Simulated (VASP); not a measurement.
# SrAlGe (P-6m2) in VASP: a series of runs

The runs below take SrAlGe through single point, with PBEsol.

All numbers are computed with VASP 6.6.1; they aren't measurements. Logs are shortened: lines on timing, memory, paths and dates and some standing lists are left out, and cuts for length are marked.

### Step 1. The cell of the first run

The structure is hexagonal, space group P-6m2 (No. 187). The conventional cell has a = 4.268 Å, b = 4.268 Å, c = 4.747 Å, α = 90.00°, β = 90.00°, γ = 120.00°. Within 4.5 Å of Sr (site symmetry -6m2) lie 6 Al at 3.42 Å and 6 Ge at 3.42 Å and 6 Sr at 4.27 Å. Al (site symmetry -6m2) has 3 Ge at 2.46 Å and 6 Sr at 3.42 Å within 3.5 Å. Ge (site symmetry -6m2) has 3 Al at 2.46 Å and 6 Sr at 3.42 Å within 3.5 Å.

### Step 2. Single point, PBEsol

Contents of INCAR:

```
SYSTEM = SrAlGe
PREC = Accurate
ENCUT = 520
EDIFF = 1E-6
ISMEAR = -1
SIGMA = 0.15
LREAL = .False.
LASPH = .True.
NELM = 60
ALGO = Normal
ISIF = 2
LWAVE = .False.
LCHARG = .True.
GGA = PS
LELF = .True.
LVHAR = .True.
NBANDS = 20
```

Contents of KPOINTS:

```
regular mesh
0
Gamma
  8 8 6
  0 0 0
```

Contents of POSCAR:

```
SrAlGe
1.0
    4.2676824332      0.0000000000      0.0000000000
   -2.1338417132      3.6959217979      0.0000000000
    0.0000000000      0.0000000000      4.7469470604
Sr Al Ge
1 1 1
Direct
    0.0000000000      0.0000000000      0.0000000000
    0.6666666667      0.3333333333      0.5000000000
    0.3333333333      0.6666666667      0.5000000000
```

Potentials or basis: VASP PAW PBE potentials, release 64 (Sr_sv, Al, Ge_d).

Run with:

```console
$ cat potpaw_PBE.64/Sr_sv/POTCAR potpaw_PBE.64/Al/POTCAR potpaw_PBE.64/Ge_d/POTCAR > POTCAR
$ mpirun -np 1 vasp_std > vasp.out
```

OUTCAR:

```text
SYSTEM = SrAlGe
   PREC = Accurate
   ENCUT = 520
   EDIFF = 1E-6
   ISMEAR = -1
   LREAL = .False.
   LASPH = .True.
   NELM = 60
   ISIF = 2
   GGA = PS

 ion  position               nearest neighbor table
   1  0.000  0.000  0.000-   2 3.42   2 3.42   3 3.42   3 3.42   2 3.42   3 3.42   2 3.42   3 3.42
                             2 3.42   2 3.42   3 3.42   3 3.42
   2  0.667  0.333  0.500-   3 2.46   3 2.46   3 2.46   1 3.42   1 3.42   1 3.42   1 3.42   1 3.42
                             1 3.42
   3  0.333  0.667  0.500-   2 2.46   2 2.46   2 2.46   1 3.42   1 3.42   1 3.42   1 3.42   1 3.42
                             1 3.42

  LATTYP: Found a hexagonal cell.
 ALAT       =     4.2676824332
 C/A-ratio  =     1.1123009115

  Lattice vectors:

 A1 = (   4.2676824332,   0.0000000000,   0.0000000000)
 A2 = (  -2.1338417132,   3.6959217979,   0.0000000000)
 A3 = (   0.0000000000,   0.0000000000,   4.7469470604)

Analysis of symmetry for initial positions (statically):
=====================================================================
 Subroutine PRICEL returns:
 Original cell was already a primitive cell.

 Routine SETGRP: Setting up the symmetry group for a
 hexagonal supercell.

 Subroutine GETGRP returns: Found 12 space group operations
 (whereof 12 operations were pure point group operations)
 out of a pool of 24 trial point group operations.

The static configuration has the point symmetry D_3h.

Analysis of symmetry for dynamics (positions and initial velocities):
=====================================================================
 Subroutine PRICEL returns:
 Original cell was already a primitive cell.

 Routine SETGRP: Setting up the symmetry group for a
 hexagonal supercell.

 Subroutine GETGRP returns: Found 12 space group operations
 (whereof 12 operations were pure point group operations)
 out of a pool of 24 trial point group operations.

The dynamic configuration has the point symmetry D_3h.

 Subroutine INISYM returns: Found 12 space group operations
 (whereof 12 operations are pure point group operations),
 and found     1 'primitive' translations

----------------------------------------------------------------------------------------

                                     Primitive cell

  volume of cell :      74.8737

  direct lattice vectors                    reciprocal lattice vectors
     4.267682433  0.000000000  0.000000000     0.234319216  0.135284279  0.000000000
    -2.133841713  3.695921798  0.000000000     0.000000000  0.270568495  0.000000000
     0.000000000  0.000000000  4.746947060     0.000000000  0.000000000  0.210661713

  length of vectors
     4.267682433  4.267683024  4.746947060     0.270568533  0.270568495  0.210661713

  position of ions in fractional coordinates (direct lattice)
     0.000000000  0.000000000  0.000000000
     0.666666667  0.333333333  0.500000000
     0.333333333  0.666666667  0.500000000

  ion indices of the primitive-cell ions
   primitive index   ion index
                 1           1
                 2           2
                 3           3

----------------------------------------------------------------------------------------

 KPOINTS: regular mesh

Automatic generation of k-mesh.
 Grid dimensions read from file:
 generate k-points for:    8    8    6

 Generating k-lattice:

  Cartesian coordinates                     Fractional coordinates (reciprocal lattice)
     0.029289902  0.016910535  0.000000000     0.125000000 -0.000000000  0.000000000
     0.000000000  0.033821062  0.000000000     0.000000000  0.125000000  0.000000000
     0.000000000  0.000000000  0.035110286     0.000000000  0.000000000  0.166666667

  Length of vectors
     0.033821067  0.033821062  0.035110286

  Shift w.r.t. Gamma in fractional coordinates (k-lattice)
     0.000000000  0.000000000  0.000000000

 Subroutine IBZKPT returns following result:
 ===========================================

 Found     40 irreducible k-points:

 Following reciprocal coordinates:
            Coordinates               Weight
  0.000000  0.000000  0.000000      1.000000
  0.125000  0.000000  0.000000      6.000000
  0.250000  0.000000  0.000000      6.000000
  0.375000  0.000000  0.000000      6.000000
  0.500000  0.000000  0.000000      3.000000
  0.125000  0.125000  0.000000      6.000000
[... 16 lines left out ...]
  0.250000  0.000000  0.333333     12.000000
  0.375000  0.000000  0.333333     12.000000
 [... further k-points ...]
   k-points           NKPTS =     40   k-points in BZ     NKDIM =     40   number of bands    NBANDS=     20
   number of dos      NEDOS =    301   number of ions     NIONS =      3
   total plane-waves  NPLWV =  36864
   dimension x,y,z NGX =    32 NGY =   32 NGZ =   36
   dimension x,y,z NGXF=    64 NGYF=   64 NGZF=   72
   ions per type =               1   1   1
   NGX,Y,Z   is equivalent  to a cutoff of  12.47, 12.47, 12.61 a.u.
   NGXF,Y,Z  is equivalent  to a cutoff of  24.93, 24.93, 25.22 a.u.
 SYSTEM =  SrAlGe
   PREC   = accura    normal or accurate (medium, high low for compatibility)
   ISTART =      0    job   : 0-new  1-cont  2-samecut
   ICHARG =      2    charge: 1-file 2-atom 10-const
   ISPIN  =      1    spin polarized calculation?
   LNONCOLLINEAR =      F non collinear calculations
   LSORBIT =      F    spin-orbit coupling
   LASPH  =      T    aspherical Exc in radial PAW
   ENCUT  =  520.0 eV  38.22 Ry    6.18 a.u.   7.94  7.94  8.83*2*pi/ulx,y,z
   NELM   =     60;   NELMIN=  2; NELMDL= -5     # of ELM steps
   EDIFF  = 0.1E-05   stopping-criterion for ELM
   LREAL  =      F    real-space projection
   EDIFFG = 0.1E-04   stopping-criterion for IOM
   NSW    =      0    number of steps for IOM
   IBRION =     -1    ionic relax: 0-MD 1-quasi-New 2-CG
   NFREE  =      0    steps in history (QN), initial steepest desc. (CG)
   ISIF   =      2    stress and relaxation
   ISYM   =      2    0-nonsym 1-usesym 2-fastsym
   POTIM  = 0.5000    time-step for ionic-motion
   TEBEG  =    0.0;   TEEND  =   0.0 temperature during run
   PSTRESS=    0.0 pullay stress
   NELECT =      27.0000    total number of electrons
   NUPDOWN=      -1.0000    fix difference up-down
   EMIN   =  10.00;   EMAX   =-10.00  energy-range for DOS
   EFERMI =   0.00;   METHOD = LEGACY
   ISMEAR =    -1;   SIGMA  =   0.15  broadening in eV -4-tet -1-fermi 0-gaus
   EFERMI_NEDOS =   21; number of points for ismear=-14 and -15
   IALGO  =     38    algorithm
   IMIX   =      4    mixing-type and parameters
     AMIX     =   0.40;   BMIX     =  1.00
     AMIX_MAG =   1.60;   BMIX_MAG =  1.00
  volume/ion in A,a.u.               =      24.96       168.42
  Fermi-wavevector in a.u.,A,eV,Ry     =   1.165251  2.202006 18.474141  1.357811
  Thomas-Fermi vector in A             =   2.301780
   LORBIT       =      0    0 simple, 1 ext, 2 COOP (PROOUT), +10 PAW based schemes
   GGA     = PS    functional components
   LHFCALC =     F    Hartree Fock is set to
   AEXX    =    0.0000 exact exchange contribution
   IVDW    =     0    specifies the selected vdW correction
   LEPSILON=     F    determine dielectric tensor
   LRPA    =     F    only Hartree local field effects (RPA)
 non-spin polarized calculation
  energy-cutoff  :      520.00
  volume of cell :       74.87
 maximum number of plane-waves:      2046
 NGX is ok and might be reduce to    32
   NGX = 15   NGY = 15   NGZ = 17

 number of electron      27.0000000 magnetization

 Free energy of the ion-electron system (eV)
  ---------------------------------------------------
  ext. energy  EPLUGINS =         0.00000000
  ---------------------------------------------------
  free energy    TOTEN  =       -12.38447139 eV

  energy without entropy =      -12.29658206  energy(sigma->0) =      -12.34052673

 E-fermi :   4.5097     XC(G=0):  -9.6019

 val. band max:        4.4535388092   @ k =   0.3750   0.1250   0.1667
 cond. band min:       4.5475475570   @ k =   0.2500   0.1250   0.3333
 fundamental gap:      0.0940087478
 Fermi energy:         4.5097491992

 k-point     1 :       0.0000    0.0000    0.0000
  band No.  band energies     occupation
      1     -30.8396      2.00000
      2     -19.7861      2.00000
      3     -19.7861      2.00000
      4     -19.7560      2.00000
      5     -19.7480      2.00000
      6     -19.7480      2.00000
[... 12 lines left out ...]
     19       8.6566      0.00000
     20       8.9961      0.00000

 k-point     2 :       0.1250    0.0000    0.0000
  band No.  band energies     occupation
      1     -30.8380      2.00000
      2     -19.7862      2.00000
      3     -19.7855      2.00000
      4     -19.7557      2.00000
      5     -19.7483      2.00000
      6     -19.7481      2.00000
[... 12 lines left out ...]
     19       8.4467      0.00000
     20       8.8834      0.00000

 k-point     3 :       0.2500    0.0000    0.0000
  band No.  band energies     occupation
      1     -30.8342      2.00000
      2     -19.7864      2.00000
      3     -19.7841      2.00000
      4     -19.7547      2.00000
      5     -19.7490      2.00000
      6     -19.7482      2.00000
[... 12 lines left out ...]
     19       8.2349      0.00000
     20       8.9379      0.00000

 k-point     4 :       0.3750    0.0000    0.0000
  band No.  band energies     occupation
      1     -30.8303      2.00000
      2     -19.7866      2.00000
      3     -19.7828      2.00000
      4     -19.7538      2.00000
      5     -19.7497      2.00000
      6     -19.7484      2.00000
[... 12 lines left out ...]
     19       9.1898      0.00000
     20      10.4162      0.00000

 k-point     5 :       0.5000    0.0000    0.0000
  band No.  band energies     occupation
      1     -30.8287      2.00000
      2     -19.7867      2.00000
      3     -19.7822      2.00000
      4     -19.7534      2.00000
      5     -19.7499      2.00000
      6     -19.7484      2.00000
[... 12 lines left out ...]
     19       9.7443      0.00000
     20      10.0466      0.00000
[... 353 lines left out ...]
      6     -19.7483      2.00000
[... 12 lines left out ...]
     19       7.4861      0.00000
     20       8.9454      0.00000

 k-point    22 :       0.1250    0.0000    0.3333
  band No.  band energies     occupation
      1     -30.8368      2.00000
      2     -19.7861      2.00000
      3     -19.7854      2.00000
      4     -19.7551      2.00000
      5     -19.7485      2.00000
      6     -19.7484      2.00000
[... 12 lines left out ...]
     19       7.7976      0.00000
     20       9.8330      0.00000

 k-point    23 :       0.2500    0.0000    0.3333
  band No.  band energies     occupation
      1     -30.8330      2.00000
      2     -19.7864      2.00000
      3     -19.7841      2.00000
      4     -19.7542      2.00000
      5     -19.7489      2.00000
      6     -19.7485      2.00000
[... 12 lines left out ...]
     19       8.9383      0.00000
     20       9.5209      0.00000

 k-point    24 :       0.3750    0.0000    0.3333
  band No.  band energies     occupation
      1     -30.8292      2.00000
      2     -19.7867      2.00000
      3     -19.7827      2.00000
      4     -19.7532      2.00000
      5     -19.7493      2.00000
      6     -19.7487      2.00000
[... 12 lines left out ...]
     19       9.8520      0.00000
     20      10.6984      0.00000

 [... further k-points ...]
[... 5 lines left out ...]
  --------------------------------------------------------------------------------------
  -------------------------------------------------------------------------------------
  Total        0.2265825      0.2265826     -0.4122216     -0.0000000      0.0000000      0.0000000
  in kB        4.8485042      4.8485052     -8.8208840     -0.0000007      0.0000000      0.0000000
  external PRESSURE =       0.2920418 kB  Pullay stress =       0.0000000 kB

 VOLUME and BASIS-vectors are now :
 -----------------------------------------------------------------------------
  energy-cutoff  :      520.00
  volume of cell :       74.87
      direct lattice vectors                 reciprocal lattice vectors
     4.267682433  0.000000000  0.000000000     0.234319216  0.135284279  0.000000000
    -2.133841713  3.695921798  0.000000000     0.000000000  0.270568495  0.000000000
     0.000000000  0.000000000  4.746947060     0.000000000  0.000000000  0.210661713

 POSITION                                       TOTAL-FORCE (eV/Angst)
 -----------------------------------------------------------------------------------
      0.00000      0.00000      0.00000         0.000000     -0.000000      0.000000
      2.13384      1.23197      2.37347        -0.000000      0.000000      0.000000
     -0.00000      2.46395      2.37347         0.000000     -0.000000      0.000000
 -----------------------------------------------------------------------------------
    total drift:                                0.000007      0.000004     -0.000000

  FREE ENERGIE OF THE ION-ELECTRON SYSTEM (eV)
  ---------------------------------------------------
  free  energy   TOTEN  =       -12.3844713879 eV

  energy  without entropy=      -12.2965820641  energy(sigma->0) =      -12.34052673
```

It took 1.7 min on 1 thread of AMD EPYC 7R13, shared host; peak memory 0.2 GiB.

What came out:

* Free energy: -12.3845 eV
* Pressure: 0.0 GPa
* Band gap on the k mesh: zero (an odd number of electrons rules out a gap without spin polarisation)

Stress tensor (GPa, compression positive):
```
 0.48  0.00  0.00
 0.00  0.48  0.00
 0.00  0.00 -0.88
```

Levels at points of the mesh, in eV from the Fermi level:
| k point | band 11 | band 12 | band 13 | band 14 | band 15 | band 16 |
| --- | --- | --- | --- | --- | --- | --- |
| (0.00, 0.00, 0.00) | -1.76 | -1.36 | -1.36 | -0.67 | 0.55 | 2.66 |
| (0.50, 0.00, 0.00) | -6.15 | -2.22 | -1.49 | -0.64 | 1.53 | 2.60 |
| (0.00, 0.00, 0.50) | -4.28 | -1.00 | -1.00 | 0.81 | 1.42 | 1.42 |
| (0.50, 0.00, 0.50) | -5.69 | -2.58 | -1.95 | -1.23 | 0.79 | 3.67 |

Caveat: the PAW data sets were made with another functional, which shifts forces and pressure a little.

### Step 3. Single point, PBEsol

This run uses another cell than the first one, of 25.47 Å³/atom.

Contents of INCAR:

```
SYSTEM = SrAlGe
PREC     = Accurate       ! precision mode
ENCUT    = 520            ! plane-wave cutoff, eV
EDIFF    = 1E-7           ! SCF threshold, eV
ISMEAR   = -1             ! smearing method
SIGMA    = 0.15           ! smearing width, eV
LREAL    = .FALSE.        ! projectors in reciprocal space
LASPH    = .TRUE.         ! aspherical terms in the spheres
NELM     = 80             ! most SCF steps
ALGO     = Normal         ! electronic algorithm
ISIF     = 2              ! what is computed and relaxed
LWAVE    = .FALSE.        ! write WAVECAR
LCHARG   = .TRUE.         ! write CHGCAR
GGA      = PS             ! functional
LELF     = .TRUE.         ! ELF
LVHAR    = .TRUE.       
NBANDS   = 20             ! bands
```

Contents of KPOINTS:

```
Automatic mesh
0
G
  8 8 6
  0 0 0
```

Contents of POSCAR:

```
SrAlGe
1.0
    4.2965190000      0.0000000000      0.0000000000
   -2.1482600000      3.7208950000      0.0000000000
    0.0000000000      0.0000000000      4.7790220000
Sr Al Ge
1 1 1
Direct
    0.0000000000      0.0000000000      0.0000000000
    0.6666666667      0.3333333333      0.5000000000
    0.3333333333      0.6666666667      0.5000000000
```

Potentials or basis: VASP PAW PBE potentials, release 64 (Sr_sv, Al, Ge_d).

Run with:

```console
$ cat potpaw_PBE.64/Sr_sv/POTCAR potpaw_PBE.64/Al/POTCAR potpaw_PBE.64/Ge_d/POTCAR > POTCAR
$ mpirun -np 1 vasp_std > vasp.out
```

Wall time 99 s (1 thread of AMD EPYC 7R13, shared host); peak memory 0.2 GiB.

The run converged. Its results:

| Item | Value |
| --- | --- |
| Free energy | -12.3797 eV |
| Pressure | -1.0 GPa |
| Band gap on the k mesh | zero (an odd number of electrons rules out a gap without spin polarisation) |

Stress tensor (GPa, compression positive):
```
-0.74  0.00  0.00
 0.00 -0.74  0.00
 0.00  0.00 -1.57
```

Levels at points of the mesh, in eV from the Fermi level:
```tsv
k point	band 10	band 11	band 12	band 13	band 14	band 15	band 16	band 17
(0.00, 0.00, 0.00)	-10.32	-1.76	-1.35	-1.35	-0.71	0.48	2.62	2.62
(0.50, 0.00, 0.00)	-8.80	-6.10	-2.21	-1.47	-0.64	1.49	2.52	3.08
(0.00, 0.00, 0.50)	-9.82	-4.24	-1.00	-1.00	0.66	1.41	1.41	2.55
(0.50, 0.00, 0.50)	-8.84	-5.66	-2.55	-1.94	-1.22	0.74	3.61	5.04
```

Caveat: the PAW data sets were made with another functional, which shifts forces and pressure a little.

### Step 4. Single point, PBEsol

This run uses another cell than the first one, of 25.98 Å³/atom.

Contents of INCAR:

```
PREC     = Accurate       # precision mode
ENCUT    = 520            # plane-wave cutoff, eV
EDIFF    = 1E-6           # SCF threshold, eV
ISMEAR   = -1             # smearing method
SIGMA    = 0.15           # smearing width, eV
LREAL    = False          # projectors in reciprocal space
LASPH    = True           # aspherical terms in the spheres
NELM     = 60             # most SCF steps
ALGO     = Normal         # electronic algorithm
ISIF     = 2              # what is computed and relaxed
LWAVE    = False          # write WAVECAR
LCHARG   = False          # write CHGCAR
GGA      = PS             # functional
NBANDS   = 20             # bands
```

Contents of KPOINTS:

```
regular mesh
0
Gamma
  8 8 6
```

Contents of POSCAR:

```
SrAlGe
1.0
    4.3249735975      0.0000000000      0.0000000000
   -2.1624873020      3.7455374069      0.0000000000
    0.0000000000      0.0000000000      4.8106720747
Sr Al Ge
1 1 1
Direct
    0.0000000000      0.0000000000      0.0000000000
    0.6666666667      0.3333333333      0.5000000000
    0.3333333333      0.6666666667      0.5000000000
```

Run with:

```console
$ cat potpaw_PBE.64/Sr_sv/POTCAR potpaw_PBE.64/Al/POTCAR potpaw_PBE.64/Ge_d/POTCAR > POTCAR
$ mpirun -np 1 vasp_std > vasp.out
```

Wall time 85 s (1 thread of AMD EPYC 7R13, shared host); peak memory 0.2 GiB.

It converged, with:

```yaml
Free_energy: -12.3658 eV
Pressure: -1.9 GPa
Band_gap_on_the_k_mesh: zero (an odd number of electrons rules out a gap without spin polarisation)
```

Stress tensor (GPa, compression positive):
```
-1.77  0.00  0.00
 0.00 -1.77  0.00
 0.00  0.00 -2.12
```

Levels at points of the mesh, in eV from the Fermi level:
```csv
k point,band 12,band 13,band 14,band 15,band 16,band 17
"(0.00, 0.00, 0.00)",-1.34,-1.34,-0.75,0.43,2.59,2.59
"(0.50, 0.00, 0.00)",-2.20,-1.44,-0.63,1.46,2.45,3.06
"(0.00, 0.00, 0.50)",-1.00,-1.00,0.52,1.40,1.40,2.53
"(0.50, 0.00, 0.50)",-2.52,-1.93,-1.22,0.69,3.55,4.95
```

Caveat: the PAW data sets were made with another functional, which shifts forces and pressure a little.

(Continued in part 2 of 2.)

The gap in the log of VASP goes by the Fermi energy; the results here count the filled bands.